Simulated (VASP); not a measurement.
# MoRu (P-6m2) in VASP: further runs

One crystal, MoRu, is run at these levels: PBEsol; tasks: single point.

Program: VASP 6.6.1. These are calculated values, not measurements. Logs are shortened: lines on timing, memory, paths and dates and some standing lists are left out, and cuts for length are marked.

## Step 1: The cell of the first run

Symmetry: P-6m2, No. 187, hexagonal system. The conventional cell has a = 2.659 Å, b = 2.659 Å, c = 4.675 Å, α = 90.00°, β = 90.00°, γ = 120.00°. Mo (site symmetry -6m2) has 6 Mo at 2.66 Å and 6 Ru at 2.80 Å as nearest neighbours. Around Ru (site symmetry -6m2) lie 6 Ru at 2.66 Å and 6 Mo at 2.80 Å.

The cell comes from a database or a generator and needn't be the stable form of this composition.

## Step 2: Single point, PBEsol (strained and moved within a subgroup)

The input, INCAR:

```
SYSTEM = MoRu
  ALGO = Normal
  EDIFF = 1E-6
  ENCUT = 520
  GGA = PS
  ISIF = 2
  ISMEAR = 0
  LASPH = .True.
  LCHARG = .False.
  LREAL = .False.
  LWAVE = .False.
  NBANDS = 21
  NELM = 100
  PREC = Accurate
  SIGMA = 0.1
```

The input, KPOINTS:

```
k-points
0
Gamma
  18 18 10
  0 0 0
```

The input, POSCAR:

```
MoRu
1.0
    2.6589025067      0.0000000000      0.0000000000
   -1.3294512533      2.3026771170      0.0000000000
    0.0000000000      0.0000000000      4.6749742523
Mo Ru
1 1
Direct
    0.6666666700      0.3333333300      0.0000000000
    0.3333333300      0.6666666700      0.5000000000
```

Potentials or basis: VASP PAW PBE potentials, release 64 (Mo_sv, Ru_pv).

On the command line:

```console
cat potpaw_PBE.64/Mo_sv/POTCAR potpaw_PBE.64/Ru_pv/POTCAR > POTCAR
mpirun -np 1 vasp_std > vasp.out
```

OUTCAR:

```text
SYSTEM = MoRu
   EDIFF = 1E-6
   ENCUT = 520
   GGA = PS
   ISIF = 2
   ISMEAR = 0
   LASPH = .True.
   LREAL = .False.
   NELM = 100
   PREC = Accurate

 ion  position               nearest neighbor table
   1  0.667  0.333  0.000-   2 2.80   2 2.80   2 2.80   2 2.80   2 2.80   2 2.80
   2  0.333  0.667  0.500-   1 2.80   1 2.80   1 2.80   1 2.80   1 2.80   1 2.80

  LATTYP: Found a hexagonal cell.
 ALAT       =     2.6589025067
 C/A-ratio  =     1.7582345500

  Lattice vectors:

 A1 = (   2.6589025067,   0.0000000000,   0.0000000000)
 A2 = (  -1.3294512533,   2.3026771170,   0.0000000000)
 A3 = (   0.0000000000,   0.0000000000,   4.6749742523)

Analysis of symmetry for initial positions (statically):
=====================================================================
 Subroutine PRICEL returns:
 Original cell was already a primitive cell.

 Routine SETGRP: Setting up the symmetry group for a
 hexagonal supercell.

 Subroutine GETGRP returns: Found 12 space group operations
 (whereof 12 operations were pure point group operations)
 out of a pool of 24 trial point group operations.

The static configuration has the point symmetry D_3h.

Analysis of symmetry for dynamics (positions and initial velocities):
=====================================================================
 Subroutine PRICEL returns:
 Original cell was already a primitive cell.

 Routine SETGRP: Setting up the symmetry group for a
 hexagonal supercell.

 Subroutine GETGRP returns: Found 12 space group operations
 (whereof 12 operations were pure point group operations)
 out of a pool of 24 trial point group operations.

The dynamic configuration has the point symmetry D_3h.

 Subroutine INISYM returns: Found 12 space group operations
 (whereof 12 operations are pure point group operations),
 and found     1 'primitive' translations

----------------------------------------------------------------------------------------

                                     Primitive cell

  volume of cell :      28.6230

  direct lattice vectors                    reciprocal lattice vectors
     2.658902507  0.000000000  0.000000000     0.376095023  0.217138563  0.000000000
    -1.329451253  2.302677117  0.000000000     0.000000000  0.434277126  0.000000000
     0.000000000  0.000000000  4.674974252     0.000000000  0.000000000  0.213904921

  length of vectors
[... 74 lines left out ...]
   ISTART =      0    job   : 0-new  1-cont  2-samecut
   ICHARG =      2    charge: 1-file 2-atom 10-const
   ISPIN  =      1    spin polarized calculation?
   LNONCOLLINEAR =      F non collinear calculations
   LSORBIT =      F    spin-orbit coupling
   LASPH  =      T    aspherical Exc in radial PAW
   ENCUT  =  520.0 eV  38.22 Ry    6.18 a.u.   4.94  4.94  8.69*2*pi/ulx,y,z
   NELM   =    100;   NELMIN=  2; NELMDL= -5     # of ELM steps
   EDIFF  = 0.1E-05   stopping-criterion for ELM
   LREAL  =      F    real-space projection
   EDIFFG = 0.1E-04   stopping-criterion for IOM
   NSW    =      0    number of steps for IOM
   IBRION =     -1    ionic relax: 0-MD 1-quasi-New 2-CG
   NFREE  =      0    steps in history (QN), initial steepest desc. (CG)
   ISIF   =      2    stress and relaxation
   ISYM   =      2    0-nonsym 1-usesym 2-fastsym
   POTIM  = 0.5000    time-step for ionic-motion
   TEBEG  =    0.0;   TEEND  =   0.0 temperature during run
   PSTRESS=    0.0 pullay stress
   NELECT =      28.0000    total number of electrons
   NUPDOWN=      -1.0000    fix difference up-down
   EMIN   =  10.00;   EMAX   =-10.00  energy-range for DOS
   EFERMI =   0.00;   METHOD = LEGACY
   ISMEAR =     0;   SIGMA  =   0.10  broadening in eV -4-tet -1-fermi 0-gaus
   EFERMI_NEDOS =   21; number of points for ismear=-14 and -15
   IALGO  =     38    algorithm
   IMIX   =      4    mixing-type and parameters
     AMIX     =   0.40;   BMIX     =  1.00
     AMIX_MAG =   1.60;   BMIX_MAG =  1.00
  volume/ion in A,a.u.               =      14.31        96.58
  Fermi-wavevector in a.u.,A,eV,Ry     =   1.625134  3.071059 35.933827  2.641062
  Thomas-Fermi vector in A             =   2.718307
   LORBIT       =      0    0 simple, 1 ext, 2 COOP (PROOUT), +10 PAW based schemes
   GGA     = PS    functional components
   LHFCALC =     F    Hartree Fock is set to
   AEXX    =    0.0000 exact exchange contribution
   IVDW    =     0    specifies the selected vdW correction
   LEPSILON=     F    determine dielectric tensor
   LRPA    =     F    only Hartree local field effects (RPA)
 non-spin polarized calculation
 Gauss-broadening in eV      SIGMA  =   0.10
  energy-cutoff  :      520.00
  volume of cell :       28.62
 maximum number of plane-waves:       795
 NGX is ok and might be reduce to    20
   NGX =  9   NGY =  9   NGZ = 17

 number of electron      27.9999998 magnetization

 Free energy of the ion-electron system (eV)
  ---------------------------------------------------
  ext. energy  EPLUGINS =         0.00000000
  ---------------------------------------------------
  free energy    TOTEN  =       -21.61483688 eV

  energy without entropy =      -21.60634875  energy(sigma->0) =      -21.61059281

 E-fermi :  12.5389     XC(G=0): -13.9825

 val. band max:       12.5369595422   @ k =   0.3889   0.1667   0.2000
 cond. band min:      12.5438506378   @ k =   0.2778  -0.0000   0.5000
 fundamental gap:      0.0068910956
 Fermi energy:        12.5389223869

 k-point     1 :       0.0000    0.0000    0.0000
  band No.  band energies     occupation
      1     -48.1994      2.00000
      2     -29.9631      2.00000
      3     -29.5538      2.00000
      4     -29.5538      2.00000
      5     -22.3327      2.00000
      6     -21.3290      2.00000
[... 565 lines left out ...]
     20      23.3559      0.00000
     21      24.2372      0.00000

 [... further k-points ...]
[... 5 lines left out ...]
  --------------------------------------------------------------------------------------
  -------------------------------------------------------------------------------------
  Total        2.5725391      2.5725391     -4.0016431      0.0000000      0.0000000      0.0000000
  in kB      143.9984732    143.9984732   -223.9928977      0.0000000      0.0000000      0.0000000
  external PRESSURE =      21.3346829 kB  Pullay stress =       0.0000000 kB

 VOLUME and BASIS-vectors are now :
 -----------------------------------------------------------------------------
  energy-cutoff  :      520.00
  volume of cell :       28.62
      direct lattice vectors                 reciprocal lattice vectors
     2.658902507  0.000000000  0.000000000     0.376095023  0.217138563  0.000000000
    -1.329451253  2.302677117  0.000000000     0.000000000  0.434277126  0.000000000
     0.000000000  0.000000000  4.674974252     0.000000000  0.000000000  0.213904921

 POSITION                                       TOTAL-FORCE (eV/Angst)
 -----------------------------------------------------------------------------------
      1.32945      0.76756      0.00000         0.000000     -0.000000      0.000000
     -0.00000      1.53512      2.33749        -0.000000      0.000000      0.000000
 -----------------------------------------------------------------------------------
    total drift:                               -0.000009      0.000005     -0.000000

  FREE ENERGIE OF THE ION-ELECTRON SYSTEM (eV)
  ---------------------------------------------------
  free  energy   TOTEN  =       -21.6148368752 eV

  energy  without entropy=      -21.6063487451  energy(sigma->0) =      -21.61059281
```

stdout:

```text
POSCAR found type information on POSCAR MoRu
 POSCAR found :  2 types and       2 ions
 scaLAPACK will be used
 -----------------------------------------------------------------------------
|                                                                             |
|                                                                             |
|     You enforced a specific xc type in the INCAR file but a different       |
|     I HOPE YOU KNOW WHAT YOU ARE DOING!                                     |
|                                                                             |
 -----------------------------------------------------------------------------

 LDA part: xc-table for (Slater+PW92), standard interpolation
 POSCAR, INCAR and KPOINTS ok, starting setup
 FFT: planning ... GRIDC
 FFT: planning ... GRID_SOFT
 FFT: planning ... GRID
 WAVECAR not read
 entering main loop
```

Run time: 51 s. Hardware: 1 thread of Intel Xeon 6975P-C (Granite Rapids), shared host; peak memory 0.24 GiB.

What came out:

- Free energy: -21.6148 eV
- Pressure: 2.1 GPa
- Band gap on the k mesh: none (metal or under the smearing width)

Levels at points of the mesh, in eV from the Fermi level:
```
           k point  band 12  band 13  band 14  band 15  band 16  band 17
(0.00, 0.00, 0.00)    -1.93    -0.44    -0.44     0.20     0.20     0.73
(0.50, 0.00, 0.00)    -1.37    -1.10    -0.49     2.32     3.20     5.32
(0.00, 0.00, 0.50)    -2.02    -2.02    -0.98    -0.98     1.17     1.17
(0.50, 0.00, 0.50)    -0.36     0.92     1.39     2.04     2.37     3.90
```

Caveat: the PAW data sets were made with another functional, which shifts forces and pressure a little.

[end of part 1 of 3]
